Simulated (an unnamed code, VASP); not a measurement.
# NiTe (Imgreite): VASP beside the unnamed code, part 2 of 2

One calculation is typed for both programs; each brings its own data sets and cutoff. How far apart do they land? The cell is taken from a series of VASP runs on this material, whose earlier steps may have relaxed, scaled or displaced it; both programs get it as it stands.

VASP 6.6.1 and the unnamed code.

So far: Set-up; VASP: relaxation of cell and atoms, LDA.

## 3. The unnamed code: relaxation of cell and atoms, LDA

Level of this step: the unnamed code beside VASP: Kohn-Sham DFT, plane waves, LDA (unnamed code).

The unnamed code runs on its default PAW (the set named soft_2) files.

The same cell, functional (in two slightly different forms), mesh and smearing now go to the unnamed code, which takes its cutoff from its data sets.

File input.yaml:

```yaml
crystal:
  lattice:
    - [3.9365337477, 0.0, 0.0]
    - [-1.9682668739, 3.4091382284, 0.0]
    - [0.0, 0.0, 5.1393174058]
  atoms:
    - { symbol: Te, position: [0.6666666667, 0.3333333333, 0.75] }
    - { symbol: Te, position: [0.3333333333, 0.6666666667, 0.25] }
    - { symbol: Ni, position: [0.0, 0.0, 0.5] }
    - { symbol: Ni, position: [0.0, 0.0, 0.0] }
hamiltonian:
  xc: lda
  pseudopotentials: { kind: paw }
magnetization:
  spin_polarized: true
kpoints:
  mp_grid: { grid: [12, 12, 6] }
scf:
  occupations: { method: gaussian, width: 0.05 }
relax:
  f_tol: 0.01
  max_steps: 60
  cell: { stress_tol: 0.05 }
output:
  forces: true
  stress: true
```

Run with:

```console
dft run input.yaml --threads 4 --pin off --max-ram 9216MiB --backend cpu --events-out ev --progress --plain --runs-dir out
```

Numbers of over 12 decimals in the logs are rounded to 6 here.

Log:

```text
Engine: dft, aarch64-unknown-linux-gnu
Pseudopotentials: kind: paw
Pseudopotential: Te, paw, valence charge 16, recommended cutoff 420 eV (normal), Te.paw
Pseudopotential: Ni, paw, valence charge 18, recommended cutoff 420 eV (normal), Ni.paw
Functional definition: SPW92
  exchange = slater_x
  correlation = pw_c
Crystal: 4 atoms, lattice volume = 68.971 Å³
Basis set: ecut = 420 eV, 1385 PW (Γ)
Bands: 41, of which v1, the nominal top of the filled ones, is band 34 counted from 1 (33 counted from 0)
Symmetry: 24 space group operations
Space group: P63/mmc (ITA 194), of the structure as read, at distance tolerance 4.1e-5 Å
k-points: 76 of 864
Non-local potential: Te, projectors of the file, l = 0: 2, l = 1: 2, l = 2: 2, l = 3: 2
Non-local potential: Ni, projectors of the file, l = 0: 3, l = 1: 2, l = 2: 3, l = 3: 1
PAW form: soft (Blöchl's): semilocal exchange-correlation on the pseudo side does not see the compensation charge
PAW frozen core: Te, regenerated for the run's functional, and the local potential with it (the file was generated under x = pbe(κ = 0.804, μ = 0.219515), c = pbe(β = 0.066725))
PAW frozen core: Ni, regenerated for the run's functional, and the local potential with it (the file was generated under x = pbe(κ = 0.804, μ = 0.219515), c = pbe(β = 0.066725))
PAW one-centre angular grid: Te, 590 points (default); XC on 64 Gauss nodes
PAW one-centre angular grid: Ni, 590 points (default); XC on 64 Gauss nodes
Initial density: superposition of atomic densities (chi_scale 0.1, normalization cell, long waves kept (reshape's long-wave potential 0.00 eV rms))
Initial wavefunctions: pseudopotential atomic-orbital guess
Functional: x = slater, c = lda
SCF iter   1: F=—  HF=-25207.992923 eV  |F-HF|=—  |Δ(HF+E_count)|=         —  Δρ=1.16e-1 (↑1.16e-1 ↓1.16e-1)  dr2=3.52e1  dr2_m=0.00e0  M=0.000 μB ∫|m|=0.000 μB  β_m=0.30  ethr=3.10e-3  ⟨swp⟩=6.1  Hψ=11219  notcnv=0  defer=5
preconditioner: auto → Kerker (q_TF=auto, 2.722 Å⁻¹)  [metal: Δε(μ)=0.012 eV  Ē_g=9.743 eV  σ=0.050 eV  W_gap=0.13  n_scr=22 (ndim 8)  ℏωp=25.3 eV  f_vac=0.000  D(μ)=3.06/eV (n_scr^D=22)]
spin=Collinear: Kerker preconditioning applied to the charge; magnetization (m = ρ↑ − ρ↓) channel mixes plain (no charge-response kernel on spin).
SCF iter   2: F=—  HF=-25203.512834 eV  |F-HF|=—  |Δ(HF+E_count)|=    4.48e0  Δρ=2.59e-2 (↑2.59e-2 ↓2.59e-2)  dr2=2.49e0  dr2_m=0.00e0  M=0.000 μB ∫|m|=0.000 μB  β_m=0.30  ethr=3.10e-3  ⟨swp⟩=3.7  Hψ=7185  notcnv=0  defer=183
SCF iter   3: F=—  HF=-25202.818586 eV  |F-HF|=—  |Δ(HF+E_count)|=   6.94e-1  Δρ=1.93e-2 (↑1.93e-2 ↓1.93e-2)  dr2=2.38e0  dr2_m=0.00e0  M=0.000 μB ∫|m|=0.000 μB  β_m=0.47  ethr=3.10e-3  ⟨swp⟩=2.1  Hψ=4714  notcnv=0  defer=171
SCF iter   4: F=—  HF=-25199.305928 eV  |F-HF|=—  |Δ(HF+E_count)|=    3.51e0  Δρ=1.36e-1 (↑6.34e-2 ↓1.36e-1)  dr2=3.26e0  dr2_m=6.12e0  M=3.791 μB ∫|m|=3.791 μB  ethr=3.10e-3  ⟨swp⟩=2.9  Hψ=4714  notcnv=0  defer=168
Mixer restart at iter 4: flushing history
SCF iter   5: F=—  HF=-25201.593430 eV  |F-HF|=—  |Δ(HF+E_count)|=         —  Δρ=7.78e-2 (↑7.78e-2 ↓3.52e-2)  dr2=9.90e-1  dr2_m=1.93e0  M=1.091 μB ∫|m|=1.125 μB  β_m=0.47  ethr=3.10e-3  ⟨swp⟩=3.8  Hψ=11139  notcnv=0  defer=82
SCF iter   6: F=—  HF=-25201.942958 eV  |F-HF|=—  |Δ(HF+E_count)|=   3.50e-1  Δρ=6.42e-2 (↑3.15e-2 ↓6.42e-2)  dr2=6.49e-1  dr2_m=1.42e0  M=0.599 μB ∫|m|=0.642 μB  β_m=0.74  ethr=1.46e-3  ⟨swp⟩=2.1  Hψ=9358  notcnv=0  defer=273
SCF iter   7: F=—  HF=-25202.534367 eV  |F-HF|=—  |Δ(HF+E_count)|=   5.91e-1  Δρ=6.48e-2 (↑6.48e-2 ↓3.21e-2)  dr2=4.05e0  dr2_m=1.90e-1  M=0.501 μB ∫|m|=0.523 μB  β_m=0.70  ethr=9.54e-4  ⟨swp⟩=3.1  Hψ=13287  notcnv=0  defer=349
SCF iter   8: F=—  HF=-25202.082308 eV  |F-HF|=—  |Δ(HF+E_count)|=   4.52e-1  Δρ=1.12e-2 (↑1.12e-2 ↓9.37e-3)  dr2=1.82e-1  dr2_m=4.25e-3  M=-0.139 μB ∫|m|=0.139 μB  β_m=0.76  ethr=9.54e-4  ⟨swp⟩=2.8  Hψ=13536  notcnv=0  defer=326
SCF iter   9: F=—  HF=-25202.071520 eV  |F-HF|=—  |Δ(HF+E_count)|=   1.08e-2  Δρ=3.85e-3 (↑2.32e-3 ↓3.85e-3)  dr2=2.02e-2  dr2_m=5.01e-4  M=-0.002 μB ∫|m|=0.024 μB  β_m=0.77  ethr=2.68e-4  ⟨swp⟩=2.0  Hψ=7463  notcnv=0  defer=323
Mixer restart at iter 9: flushing history
SCF iter  10: F=—  HF=-25202.069530 eV  |F-HF|=—  |Δ(HF+E_count)|=         —  Δρ=2.46e-4 (↑2.46e-4 ↓2.46e-4)  dr2=2.74e-4  dr2_m=0.00e0  M=0.000 μB ∫|m|=0.000 μB  β_m=0.77  ethr=2.97e-5  ⟨swp⟩=5.7  Hψ=7577  notcnv=0  defer=152
SCF iter  11: F=—  HF=-25202.069652 eV  |F-HF|=—  |Δ(HF+E_count)|=   1.22e-4  Δρ=7.55e-4 (↑7.55e-4 ↓7.55e-4)  dr2=9.59e-4  dr2_m=0.00e0  M=0.000 μB ∫|m|=0.000 μB  β_m=0.77  ethr=4.03e-7  ⟨swp⟩=2.0  Hψ=5228  notcnv=0  defer=151
SCF iter  12: F=—  HF=-25202.069694 eV  |F-HF|=—  |Δ(HF+E_count)|=   4.17e-5  Δρ=7.06e-4 (↑7.06e-4 ↓7.06e-4)  dr2=9.90e-4  dr2_m=0.00e0  M=0.000 μB ∫|m|=0.000 μB  β_m=0.46  ethr=4.03e-7  ⟨swp⟩=2.0  Hψ=5684  notcnv=0  defer=151
SCF iter  13: F=—  HF=-25202.069548 eV  |F-HF|=—  |Δ(HF+E_count)|=   1.45e-4  Δρ=8.84e-5 (↑8.84e-5 ↓8.84e-5)  dr2=2.29e-5  dr2_m=0.00e0  M=0.000 μB ∫|m|=0.000 μB  β_m=0.78  ethr=4.03e-7  ⟨swp⟩=2.0  Hψ=3836  notcnv=0  defer=151
SCF iter  14: F=—  HF=-25202.069545 eV  |F-HF|=—  |Δ(HF+E_count)|=   3.49e-6  Δρ=8.67e-5 (↑8.67e-5 ↓8.67e-5)  dr2=1.68e-5  dr2_m=0.00e0  M=0.000 μB ∫|m|=0.000 μB  β_m=0.87  ethr=3.36e-8  ⟨swp⟩=1.1  Hψ=2953  notcnv=0  defer=151
SCF iter  15: F=-25202.069543 eV  HF=-25202.069543 eV  |F-HF|=3.30e-8  |Δ(HF+E_count)|=   1.98e-6  Δρ=6.58e-6 (↑6.58e-6 ↓6.58e-6)  dr2=8.69e-8  dr2_m=0.00e0  M=0.000 μB ∫|m|=0.000 μB  ethr=1.47e-10  ⟨swp⟩=2.4  Hψ=9409  notcnv=0
SCF 1 converged in 15 iterations: F = -25202.069543 eV  dr2 = 8.69e-8
  greatest PAW one-centre occupation: 1.002 electrons in one spin orbital (limit 2), on the Ni atom at site 3 (counted from 0), in its partial waves of l = 1
the input gives no starting moments: this run first made a single point of its starting geometry. This run's own SCFs start from that state's density, with no starting moments from it.
Initial density: read from a saved state, or passed on in memory by an earlier SCF of this step, an earlier step, the calling program or the single point that the run made first
Stability of the state it starts from, as read at its close in the collinear treatment: not read negative (Ritz values of 1 − χ₀K, real part plus size of imaginary part, from 0.89 to 2.0, by its mixing steps under the symmetry group of the SCF that read it); nothing settles its magnetic order
iter 1 solved again at ethr=6.40e-8 eV; its pass at ethr=3.10e-3 eV (dr2=4.35e-5 eV) is discarded
SCF iter   1: F=—  HF=-25202.069543 eV  |F-HF|=—  |Δ(HF+E_count)|=         —  Δρ=6.52e-6 (↑6.52e-6 ↓6.52e-6)  dr2=8.72e-8  dr2_m=0.00e0  M=0.000 μB ∫|m|=0.000 μB  β_m=0.30  ethr=6.40e-8  ⟨swp⟩=3.4  Hψ=21289  notcnv=0
preconditioner: auto → Kerker (q_TF=auto, 2.722 Å⁻¹)  [metal: Δε(μ)=0.009 eV  Ē_g=8.364 eV  σ=0.050 eV  W_gap=0.10  n_scr=22 (ndim 8)  ℏωp=25.3 eV  f_vac=0.008  D(μ)=4.82/eV (n_scr^D=52)]
spin=Collinear: Kerker preconditioning applied to the charge; magnetization (m = ρ↑ − ρ↓) channel mixes plain (no charge-response kernel on spin).
SCF iter   2: F=-25202.069543 eV  HF=-25202.069543 eV  |F-HF|=9.75e-10  |Δ(HF+E_count)|=   1.29e-8  Δρ=2.00e-6 (↑2.00e-6 ↓2.00e-6)  dr2=1.27e-8  dr2_m=0.00e0  M=0.000 μB ∫|m|=0.000 μB  ethr=1.28e-10  ⟨swp⟩=4.1  Hψ=11134  notcnv=0
SCF 2 converged in 2 iterations: F = -25202.069543 eV  dr2 = 1.27e-8
relax step   1: F+E_penalty+E_count = -25202.06954265 eV  Δ(F+E_penalty+E_count) = +0.000e0 eV  max|allowed force component| = 5.060e-18 eV/Å  Δτ_max = 0.0000 Å  P = -0.109 GPa  Ω = 68.971 Å³  (2 SCF iters, dr2 threshold 1.00e-7 eV, accepted)
[...]
relax step   2: F+E_penalty+E_count = -25202.06960798 eV  Δ(F+E_penalty+E_count) = -6.532e-5 eV  max|allowed force component| = 7.373e-18 eV/Å  Δτ_max = 0.0000 Å  P = +0.020 GPa  Ω = 68.900 Å³  energy of the carried Pulay correction = +3.257e-5 eV  (5 SCF iters, dr2 threshold 7.91e-8 eV, accepted)
[...]
relax step   3: F+E_penalty+E_count = -25202.06956973 eV  Δ(F+E_penalty+E_count) = +3.825e-5 eV  max|allowed force component| = 5.927e-18 eV/Å  Δτ_max = 0.0000 Å  P = +0.020 GPa  Ω = 68.900 Å³  stress off target by 3.70e-2 GPa  SCF on the basis re-selected at this cell (its energy is not comparable with the rows above)  (7 SCF iters)
basis re-selected at this cell: Δ(F+E_penalty+E_count) = +3.825e-5 eV, ΔP = +0.000 GPa vs the last step (what re-selecting the basis moved, of the pressure what is left beyond the Pulay correction that the steps carried, after the strain that the cell walked since its last selection, with what the two solves' SCF thresholds leave and, on support functions, any second-order correction that the steps lacked; it is no m [...]
SCF converged after 7 iterations
Magnetization: 0.0000 μB (34.0000 up, 34.0000 down)
Absolute magnetization: 0.0000 μB (∫|ρ↑−ρ↓|)
Spin contamination: 0.0000 ħ² per cell (⟨S²⟩ above its minimum at these occupations)
Per-site moments (μB) at R_I (Å): [(0.0, 1.076638), (0.0, 1.076638), (0.0, 1.059204), (0.0, 1.059204)]
Free energy (F): -25202.069570 eV
Harris-Foulkes:  -25202.069570 eV  (|F-HF|=7.28e-12)
Internal energy: -25202.063530 eV  (E = F + TS)
E sigma→0 (E₀):  -25202.066550 eV
Entropy (-TS):   -0.006040 eV (-1.510 meV/atom)
Fermi energy:    15.714764 eV
--- Per-component energies (eV) ---
  E_band       = -984.468772
  E_kinetic    = 942.190115
  E_local      = -10088.177646  (includes V_loc(G=0)·N_el)
  E_nonlocal   = 681.077669
  E_hartree    = 4876.297260
  E_xc         = -420.144056
  E_vxc        = -433.073471  (∫ρ·V_xc dr)
  E_paw        = -12159.019565  (= ΣΔE_a)
  E_vpaw       = -1839.080269  (= ΣTr[D̂ρ^β])
  E_aug_tail   = 0.000524  (compensation charges beyond the density's cutoff)
  E_ewald      = -9036.513394
  E_core_change = 2.225563  (= ΣΔE_core)
  E_smearing   = -0.006040  (= −TS)
  E_closure    = 0.000000  (closes the sum)
  Σ components = -25202.069570   (vs F -25202.069570, Δ=0.00e0)
--- Forces (eV/Å), atoms counted from 1 ---
  atom   1  Te     0.00000000    -0.00000000     0.00000000
  atom   2  Te    -0.00000000     0.00000000     0.00000000
  atom   3  Ni    -0.00000000    -0.00000000     0.00000000
  atom   4  Ni    -0.00000000    -0.00000000    -0.00000000
  max |Σ_I F_I| component: 1.73e-18 eV/Å
--- Stress (GPa, compression-positive) ---
        0.037026       0.000000      -0.000000
       -0.000000       0.037026      -0.000000
       -0.000000      -0.000000      -0.013590
  P = ⅓ Tr σ = 0.0202 GPa (0.202 kbar)
--- Relaxed structure (2 steps of the walk, 2 accepted, 1 SCFs on fresh bases) ---
  F+E_penalty+E_count = -25202.06956973 eV   max|allowed force component| = 5.927e-18 eV/Å   (the final SCF, on the basis selected at the relaxed cell)
  cell:  # Å, volume = 68.8995 Å³
    - [3.935953, 2.886323869225215e-11, 0.0]
    - [-1.967977, 3.408636, 0.0]
    - [0.0, 0.0, 5.135534]
  atoms:
    - { symbol: Te, position: [0.666667, 0.333333, 0.750000] }
    - { symbol: Te, position: [0.333333, 0.666667, 0.25] }
    - { symbol: Ni, position: [0, 0, 0.5] }
    - { symbol: Ni, position: [0, 0, 0.0] }
```

Wall time 23 s (4 threads of Arm Neoverse N1, shared host); peak memory 0.6 GiB.

## 4. Differences

Known differences besides the potentials themselves: the two LDA forms differ slightly; both relaxations stop at a tolerance, which leaves soft axes loose, and VASP keeps its plane-wave basis; the data sets hold 68 valence electrons in the unnamed code (default PAW (the set named soft_2) files) and 32 in VASP; the cutoff is 420 eV in the unnamed code and 450 eV in VASP; VASP's log shows a relativistic correction to its local exchange, the unnamed code's none; the unnamed code adds a Pulay correction to the stress that steers its cell, VASP none. Total energies have different zeros and are not compared.

Both answers:

```
                                         quantity  unnamed  VASP  difference
                                      volume (Å³)   68.90  68.97     -0.10 %
edge a after relaxation, in the typed setting (Å)   3.936  3.937     -0.01 %
edge c after relaxation, in the typed setting (Å)   5.136  5.139     -0.07 %
```

The walks stopped with 0.02 GPa left in the unnamed code and -0.01 GPa in VASP; each walk ends within a tolerance, so the volume difference is uncertain by about these residues over the bulk modulus, most in soft cells.

## 5. Results

```
difference in volume (relaxation of cell and atoms, LDA) : -0.10 %
```

In words: The difference in volume is -0.10 % (relaxation of cell and atoms, LDA), within the 1.2 % picked in this series as the mark of a large difference, as far as the stopping tolerances let one tell. Such differences can come from data sets, numerical settings and the points named under the comparisons, not from the functional's error against experiment.

[Lines on the potential files, build, host, timing and source positions are cut from VASP's logs without a mark.]

[Logs are printed without paths, hosts, clocks, repeated set-up lines and the standing remarks that a program may print on its own settings, such as how far it seeks lower states.]

[Hosts, paths, dates, database ids (printed as entryN), source tags and the programs' standing remarks are cut or masked in the printed files.]
